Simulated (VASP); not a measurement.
CdF$_{2}$ (fluorite): the band gap from VASP (plane waves, PAW) at several levels of theory. Gaps are without spin-orbit coupling. Each level names its cell: its own relaxed one, PBE's, or the starting one. A gap is the smallest over the k-mesh and a band path; hybrids may have named points in place of the path, and GW has the mesh alone. mBJ is a potential without an energy functional, so only the levels count.

| level | band gap (eV) | error against measurement (eV) |
|---|---|---|
| LDA (own cell) | 2.94 | -4.86 |
| PBE (own cell) | 2.86 | -4.94 |
| PBEsol (own cell) | 2.88 | -4.92 |
| SCAN (starting cell) | 3.63 | -4.17 |
| r2SCAN (own cell) | 3.72 | -4.08 |
| mBJ (TB09) (PBE cell) | 6.44 | -1.36 |
| HSE06 (PBE cell) | 4.96 | -2.84 |

Measured: 7.80 eV (as given by Giancarlo Cappellini et al., Physical Review B (2013), arXiv:1302.2571).

The cell of the LDA (own cell) run:

Space group Fm-3m (No. 225); a = 5.315 Å, b = 5.315 Å, c = 5.315 Å, α = 90.00°, β = 90.00°, γ = 90.00°

| atom | site | symmetry | x | y | z |
|---|---|---|---|---|---|
| Cd | 4a | m-3m | 0.0000 | 0.0000 | 0.0000 |
| F | 8c | -43m | 0.2500 | 0.2500 | 0.2500 |
(The calculation used a cell of 3 atoms; values per cell refer to that cell.)

Only levels that ran to the end are used. Left out are those held back, those with too coarse a band path, GW runs whose mesh misses a band edge, hybrids' fits of cells that aren't cubic and levels without matching references; a question may draw on a part of the rest.

The compound is CdF2 in the fluorite structure.
